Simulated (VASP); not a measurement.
## B2O: phonons from a supercell

Aim: the phonon dispersion and thermal properties of B2O. The start is a cell from a database of measured crystal structures.

Calculated with VASP 6.6.1; PBEsol; plane waves and PAW (O, B).

Most raw output is cut from this account.

## 1. Set-up

Symmetry: P-3m1, No. 164, trigonal system. The conventional cell has a = 2.879 Å, b = 2.879 Å, c = 7.052 Å, α = 90.00°, β = 90.00°, γ = 120.00°. Nearest to O lie 3 B at 1.74 Å. B has 3 B at 1.69 Å nearest. Nearest to B lie 1 B at 1.69 Å and 3 O at 1.74 Å. Farther neighbours and most contacts between anions are not listed.

## 2. Relax the host

First cell and atoms are relaxed at a raised cutoff, so that later runs start from this functional's own cell.

File INCAR:

```
SYSTEM = B2O
PREC = Accurate
ENCUT = 520
EDIFF = 1E-06
NELM = 120
ISMEAR = 0
SIGMA = 0.05
LREAL = .FALSE.
ALGO = Normal
GGA = PS
NBANDS = 18
LORBIT = 11
LWAVE = .FALSE.
LCHARG = .FALSE.
KPAR = 4
IBRION = 2
NSW = 40
ISIF = 3
EDIFFG = -0.02
POTIM = 0.4
```

File POSCAR:

```
B2O
1.0
    2.8790000000      0.0000000000      0.0000000000
   -1.4395000000      2.4932871375      0.0000000000
    0.0000000000      0.0000000000      7.0520000000
O B
2 4
Direct
    0.3333333333      0.6666666667      0.6940000000
    0.6666666667      0.3333333333      0.3060000000
    0.3333333333      0.6666666667      0.9770000000
    0.6666666667      0.3333333333      0.0230000000
    0.0000000000      0.0000000000      0.6200000000
    0.0000000000      0.0000000000      0.3800000000
```

File KPOINTS:

```
Automatic mesh
0
Gamma
8 8 3
0 0 0
```

PAW data sets: O and B (PBE family, release 64).

The run is started by

```
mpirun -np 4 vasp_std
```

The job ended after 2.5 min (4 MPI ranks of AMD EPYC 7R43, shared host; peak memory 0.6 GiB).

The k-mesh is coarse for a metal. The PAW data sets were made with PBE, which is usual practice but a small mismatch for other functionals. The run keeps the 12 symmetry operations of its start, so it cannot find a distortion of lower symmetry.

The steps of the relaxation (22 of 30):

```tsv
step	energy less that of the first step (eV)	largest force (eV/Å)	pressure (GPa)	volume (Å³)
1	0.0000	0.1659	-22.70	50.62
2	-0.8276	0.8634	0.97	43.88
4	-1.0516	0.6228	3.05	43.23
5	-1.1632	0.9334	-2.91	43.36
7	-1.2452	0.9447	2.92	42.85
8	-1.2488	1.0303	4.12	42.74
9	-1.2978	0.9926	5.25	42.81
11	-1.4758	0.5305	12.90	43.11
12	-1.5574	0.7115	9.65	44.16
13	-1.6247	1.0142	3.95	46.28
15	-1.7071	0.9087	-2.39	48.54
16	-1.7434	0.4788	-0.11	48.59
18	-1.7619	0.2679	3.66	48.69
19	-1.7859	0.1271	1.61	49.49
20	-1.7921	0.1808	0.29	50.02
22	-1.7955	0.2104	-0.81	50.15
23	-1.7955	0.2013	-0.78	50.15
24	-1.7988	0.1287	-0.67	49.97
26	-1.8017	0.1510	-0.44	49.58
27	-1.8036	0.0570	0.38	49.25
29	-1.8039	0.0415	-0.19	49.31
30	-1.8039	0.0126	-0.04	49.30
```

```tsv
cell as run	before	after	change
a (Å)	2.879	2.558	-11.2 %
b (Å)	2.879	2.558	-11.2 %
c (Å)	7.052	8.700	+23.4 %
volume (Å³/atom)	8.44	8.22	-2.6 %
```

The atoms that moved most (Å, as changes of fractional coordinates times the final cell):

```tsv
atom	dx	dy	dz	length
O2	0.000	0.000	0.280	0.280
O1	0.000	0.000	-0.280	0.280
B6	0.000	0.000	0.176	0.176
B5	0.000	0.000	-0.176	0.176
B3	0.000	0.000	-0.058	0.058
B4	0.000	0.000	0.058	0.058
```

Final coordinates:

```xyz
6
Lattice="2.5578 0.0000 0.0000 -1.2789 2.2151 0.0000 0.0000 0.0000 8.7005" Properties=species:S:1:pos:R:3 pbc="T T T"
O     0.0000    1.4767    5.7579
O     1.2789    0.7384    2.9426
B     0.0000    1.4767    8.4426
B     1.2789    0.7384    0.2579
B     0.0000    0.0000    5.2183
B     0.0000    0.0000    3.4822
```

This step gave:

| Property | Result |
| --- | --- |
| electronic cycles | 209 |
| electrons | 24 |
| free energy (TOTEN) | -41.34 eV |
| energy at zero smearing | -41.34 eV |
| Fermi energy | 5.775 eV |
| pressure | -0.03841 GPa |
| labelled metallic, from the levels on this mesh | yes |

The run ended after 30 ionic steps, 1.804 eV below its first step, once forces and stress met EDIFFG = -0.02.

An edge changed by 23 % against the database cell. In a metal the coarse mesh may share the blame.

## 3. Tight relaxation

Force constants are second derivatives, so residual forces and stress must first be far smaller than in an ordinary relaxation. Smearing, mesh and cutoff differ from the relaxation before, which can move the cell too.

File INCAR:

```
SYSTEM = B2O
PREC = Accurate
ENCUT = 480
EDIFF = 1E-08
NELM = 120
ISMEAR = 1
SIGMA = 0.2
LREAL = .FALSE.
ALGO = Fast
GGA = PS
NBANDS = 18
LORBIT = 11
LWAVE = .FALSE.
LCHARG = .FALSE.
KPAR = 4
IBRION = 1
NSW = 30
ISIF = 3
EDIFFG = -0.002
POTIM = 0.4
```

File POSCAR:

```
B2O
1.0
    2.5578023361      0.0000000000      0.0000000000
   -1.2789011680      2.2151218009      0.0000000000
    0.0000000000      0.0000000000      8.7004516586
O B
2 4
Direct
    0.3333333333      0.6666666667      0.6617918059
    0.6666666667      0.3333333333      0.3382081941
    0.3333333333      0.6666666667      0.9703632116
    0.6666666667      0.3333333333      0.0296367884
    0.0000000000      0.0000000000      0.5997703097
    0.0000000000      0.0000000000      0.4002296903
```

File KPOINTS:

```
Automatic mesh
0
Gamma
15 15 4
0 0 0
```

The run is started by

```
mpirun -np 4 vasp_std
```

It took 4.4 min on 4 MPI ranks; peak memory 0.64 GiB; 18 min of CPU time.

Step by step:

```tsv
step	energy less that of the first step (eV)	largest force (eV/Å)	pressure (GPa)	volume (Å³)
1	0.0000	0.1248	2.00	49.30
2	-0.0148	0.1427	-0.10	49.88
3	-0.0305	0.2185	1.56	49.82
4	-0.0493	0.1676	0.29	50.32
5	-0.0712	0.1734	0.71	50.53
6	-0.0507	0.1382	0.19	50.33
7	-0.0848	0.0841	-0.63	51.01
8	-0.0892	0.0284	0.72	50.93
9	-0.0878	0.0505	0.37	50.93
10	-0.0890	0.0497	-0.03	51.08
11	-0.0905	0.0321	0.38	51.19
12	-0.0910	0.0347	0.25	51.32
13	-0.0914	0.0145	0.15	51.50
14	-0.0916	0.0272	-0.05	51.69
15	-0.0916	0.0197	0.05	51.63
16	-0.0916	0.0034	0.02	51.66
17	-0.0916	0.0028	0.01	51.67
18	-0.0916	0.0012	0.02	51.68
```

```tsv
conventional cell, symmetrised	before	after	change
a (Å)	2.558	2.513	-1.7 %
b (Å)	2.558	2.513	-1.7 %
c (Å)	8.700	9.449	+8.6 %
volume (Å³/atom)	8.22	8.61	+4.8 %
```

The atoms that moved most (Å, as changes of fractional coordinates times the final cell):

```tsv
atom	dx	dy	dz	length
O2	0.000	0.000	0.098	0.098
O1	0.000	0.000	-0.098	0.098
B6	0.000	0.000	0.067	0.067
B5	0.000	0.000	-0.067	0.067
B3	0.000	0.000	-0.059	0.059
B4	0.000	0.000	0.059	0.059
```

The relaxed structure:

```xyz
6
Lattice="2.5131 0.0000 0.0000 -1.2566 2.1764 0.0000 0.0000 0.0000 9.4486" Properties=species:S:1:pos:R:3 pbc="T T T"
O     0.0000    1.4510    6.1546
O     1.2566    0.7255    3.2941
B     0.0000    1.4510    9.1094
B     1.2566    0.7255    0.3392
B     0.0000    0.0000    5.5997
B     0.0000    0.0000    3.8490
```

Numbers from this step:

```yaml
electronic_cycles: 186
free_energy_toten: -41.47 eV
energy_at_zero_smearing: -41.47 eV
fermi_energy: 5.229 eV
pressure: 0.01716 GPa
```

The run ended after 18 ionic steps, 0.092 eV below its first step, once forces and stress met EDIFFG = -0.002.

## 4. Force constants in the supercell

System of this step: B2O. The cell holds 54 atoms: 18 O and 36 B. Cell: a = 7.539 Å, b = 7.539 Å, c = 9.449 Å, α = 90.0°, β = 90.0°, γ = 120.0°. It derives from B2O.

Each independent atom is moved by 0.015 Å both ways; the forces give the force constants out to half the supercell.

File INCAR:

```
SYSTEM = B2O
PREC = Accurate
ENCUT = 480
EDIFF = 1E-07
NELM = 120
ISMEAR = 1
SIGMA = 0.2
LREAL = Auto
ALGO = Fast
GGA = PS
NBANDS = 148
LWAVE = .FALSE.
LCHARG = .FALSE.
KPAR = 4
IBRION = 6
NSW = 1
NFREE = 2
POTIM = 0.015
ISIF = 0
ADDGRID = .TRUE.
```

File POSCAR:

```
B2O
1.0
    7.5394386021      0.0000000000      0.0000000000
   -3.7697193009      6.5293453596      0.0000000000
    0.0000000000      0.0000000000      9.4486400236
O B
18 36
Direct
    0.1111111111      0.2222222222      0.6513691436
    0.1111111111      0.5555555556      0.6513691436
    0.1111111111      0.8888888889      0.6513691436
    0.4444444444      0.2222222222      0.6513691436
    0.4444444444      0.5555555556      0.6513691436
    0.4444444444      0.8888888889      0.6513691436
    0.7777777778      0.2222222222      0.6513691436
    0.7777777778      0.5555555556      0.6513691436
    0.7777777778      0.8888888889      0.6513691436
    0.2222222222      0.1111111111      0.3486308564
    0.2222222222      0.4444444444      0.3486308564
    0.2222222222      0.7777777778      0.3486308564
    0.5555555556      0.1111111111      0.3486308564
    0.5555555556      0.4444444444      0.3486308564
    0.5555555556      0.7777777778      0.3486308564
    0.8888888889      0.1111111111      0.3486308564
    0.8888888889      0.4444444444      0.3486308564
    0.8888888889      0.7777777778      0.3486308564
    0.1111111111      0.2222222222      0.9640982806
    0.1111111111      0.5555555556      0.9640982806
    0.1111111111      0.8888888889      0.9640982806
    0.4444444444      0.2222222222      0.9640982806
    0.4444444444      0.5555555556      0.9640982806
    0.4444444444      0.8888888889      0.9640982806
    0.7777777778      0.2222222222      0.9640982806
    0.7777777778      0.5555555556      0.9640982806
    0.7777777778      0.8888888889      0.9640982806
    0.2222222222      0.1111111111      0.0359017194
    0.2222222222      0.4444444444      0.0359017194
    0.2222222222      0.7777777778      0.0359017194
    0.5555555556      0.1111111111      0.0359017194
    0.5555555556      0.4444444444      0.0359017194
    0.5555555556      0.7777777778      0.0359017194
    0.8888888889      0.1111111111      0.0359017194
    0.8888888889      0.4444444444      0.0359017194
    0.8888888889      0.7777777778      0.0359017194
    0.0000000000      0.0000000000      0.5926436322
    0.0000000000      0.3333333333      0.5926436322
    0.0000000000      0.6666666667      0.5926436322
    0.3333333333      0.0000000000      0.5926436322
    0.3333333333      0.3333333333      0.5926436322
    0.3333333333      0.6666666667      0.5926436322
    0.6666666667      0.0000000000      0.5926436322
    0.6666666667      0.3333333333      0.5926436322
    0.6666666667      0.6666666667      0.5926436322
    0.0000000000      0.0000000000      0.4073563678
    0.0000000000      0.3333333333      0.4073563678
    0.0000000000      0.6666666667      0.4073563678
    0.3333333333      0.0000000000      0.4073563678
    0.3333333333      0.3333333333      0.4073563678
    0.3333333333      0.6666666667      0.4073563678
    0.6666666667      0.0000000000      0.4073563678
    0.6666666667      0.3333333333      0.4073563678
    0.6666666667      0.6666666667      0.4073563678
```

File KPOINTS:

```
Automatic mesh
0
Gamma
5 5 4
0 0 0
```

The run is started by

```
mpirun -np 4 vasp_std
```

Run time: 2.2 h. Hardware: 4 MPI ranks; peak memory 13 GiB.

The last energy, forces, stress and levels in OUTCAR belong to the last displaced cell, not to the cell of POSCAR.

This step gave:

| Item | Value |
| --- | --- |
| electrons | 216 |
| lowest frequency | -976.4 cm⁻¹ |
| highest frequency | 1135 cm⁻¹ |
| dynamically stable | no |

No long-range dipole term. Phonon branches along the path, in cm⁻¹:

```tsv
point	branch 1	branch 2	branch 3	branch 4	branch 15	branch 16	branch 17	branch 18
Γ	0	0	0	37	910	953	953	1135
0.47 of the way	-392	-209	114	220	938	949	971	1094
M	-594	-473	-456	327	954	983	1009	1083
0.47 of the way	-817	-483	-459	355	936	982	997	1057
K	-976	-518	-518	432	893	893	1011	1035
0.47 of the way	-521	-406	-216	283	942	971	995	1074
Γ	0	0	0	37	910	953	953	1135
0.47 of the way	12	12	33	35	910	953	953	1135
A	20	20	31	31	910	953	953	1135
0.47 of the way	-393	-209	114	220	938	949	971	1094
L	-594	-473	-456	327	954	983	1009	1083
0.53 of the way	-851	-490	-469	364	924	974	1001	1052
H	-976	-518	-518	432	893	893	1011	1035
0.47 of the way	-521	-406	-216	283	942	971	995	1074
A	20	20	31	31	910	953	953	1135
jump to L	-594	-473	-456	327	954	983	1009	1083
0.47 of the way	-594	-473	-456	327	954	983	1009	1083
M	-594	-473	-456	327	954	983	1009	1083
jump to K	-976	-518	-518	432	893	893	1011	1035
0.53 of the way	-976	-518	-518	432	893	893	1011	1035
H	-976	-518	-518	432	893	893	1011	1035
```

The phonon density of states has structure finer than the step of the table below, so its rows give means over 50 cm⁻¹, whole bins alone (the curve runs from -1000 to 1160 cm⁻¹). Peaks (cm⁻¹: height): 446.5: 0.029, 744.0: 0.0513, 765.4: 0.0357, 777.4: 0.0351, 952.2: 0.0379, 980.2: 0.0466, 1078.9: 0.0294.

Table of phonon density of states by frequency; means over each step:

```tsv
frequency (cm⁻¹)	phonon density of states (states/cm⁻¹/cell)
-950	9.4e-4
-900	0.00110
-850	0.00118
-800	0.00113
-750	0.00104
-700	0.00148
-650	0.00150
-600	0.00231
-550	0.00133
-500	0.00784
-450	0.0112
-400	0.00612
-350	0.00443
-300	0.00389
-250	0.00259
-200	0.00236
-150	0.00205
-100	0.00136
-50	0.00104
0	3.3e-4
50	0.00163
100	0.00267
150	0.00543
200	0.00292
250	0.00400
300	0.00789
350	0.0140
400	0.0135
450	0.0164
500	0.0106
550	0.0148
600	0.0134
650	0.0176
700	0.0308
750	0.0366
800	0.0163
850	0.00647
900	0.0146
950	0.0293
1000	0.0260
1050	0.00947
1100	0.00977
```

## 5. Outcome

* highest frequency: 1135 cm⁻¹
* lowest frequency: -976 cm⁻¹

**Reading.** The spectrum reaches 1135 cm⁻¹, and its lowest point lies at -976 cm⁻¹. Imaginary modes (printed as negative) make the structure unstable in the harmonic picture at these settings. Where their wave vectors fit the supercell they are computed directly; elsewhere they may come from the interpolation. Frequencies between the wave vectors that fit the supercell are interpolated.

[Lines on the potential files, build, host, timing and source positions are cut from VASP's logs without a mark.]

[Logs are printed without paths, hosts, clocks, repeated set-up lines and the standing remarks that a program may print on its own settings, such as how far it seeks lower states.]

[Hosts, paths, dates, database ids (printed as entryN), source tags and the programs' standing remarks are cut or masked in the printed files.]

[Runs that stopped without an error message from VASP are left out.]
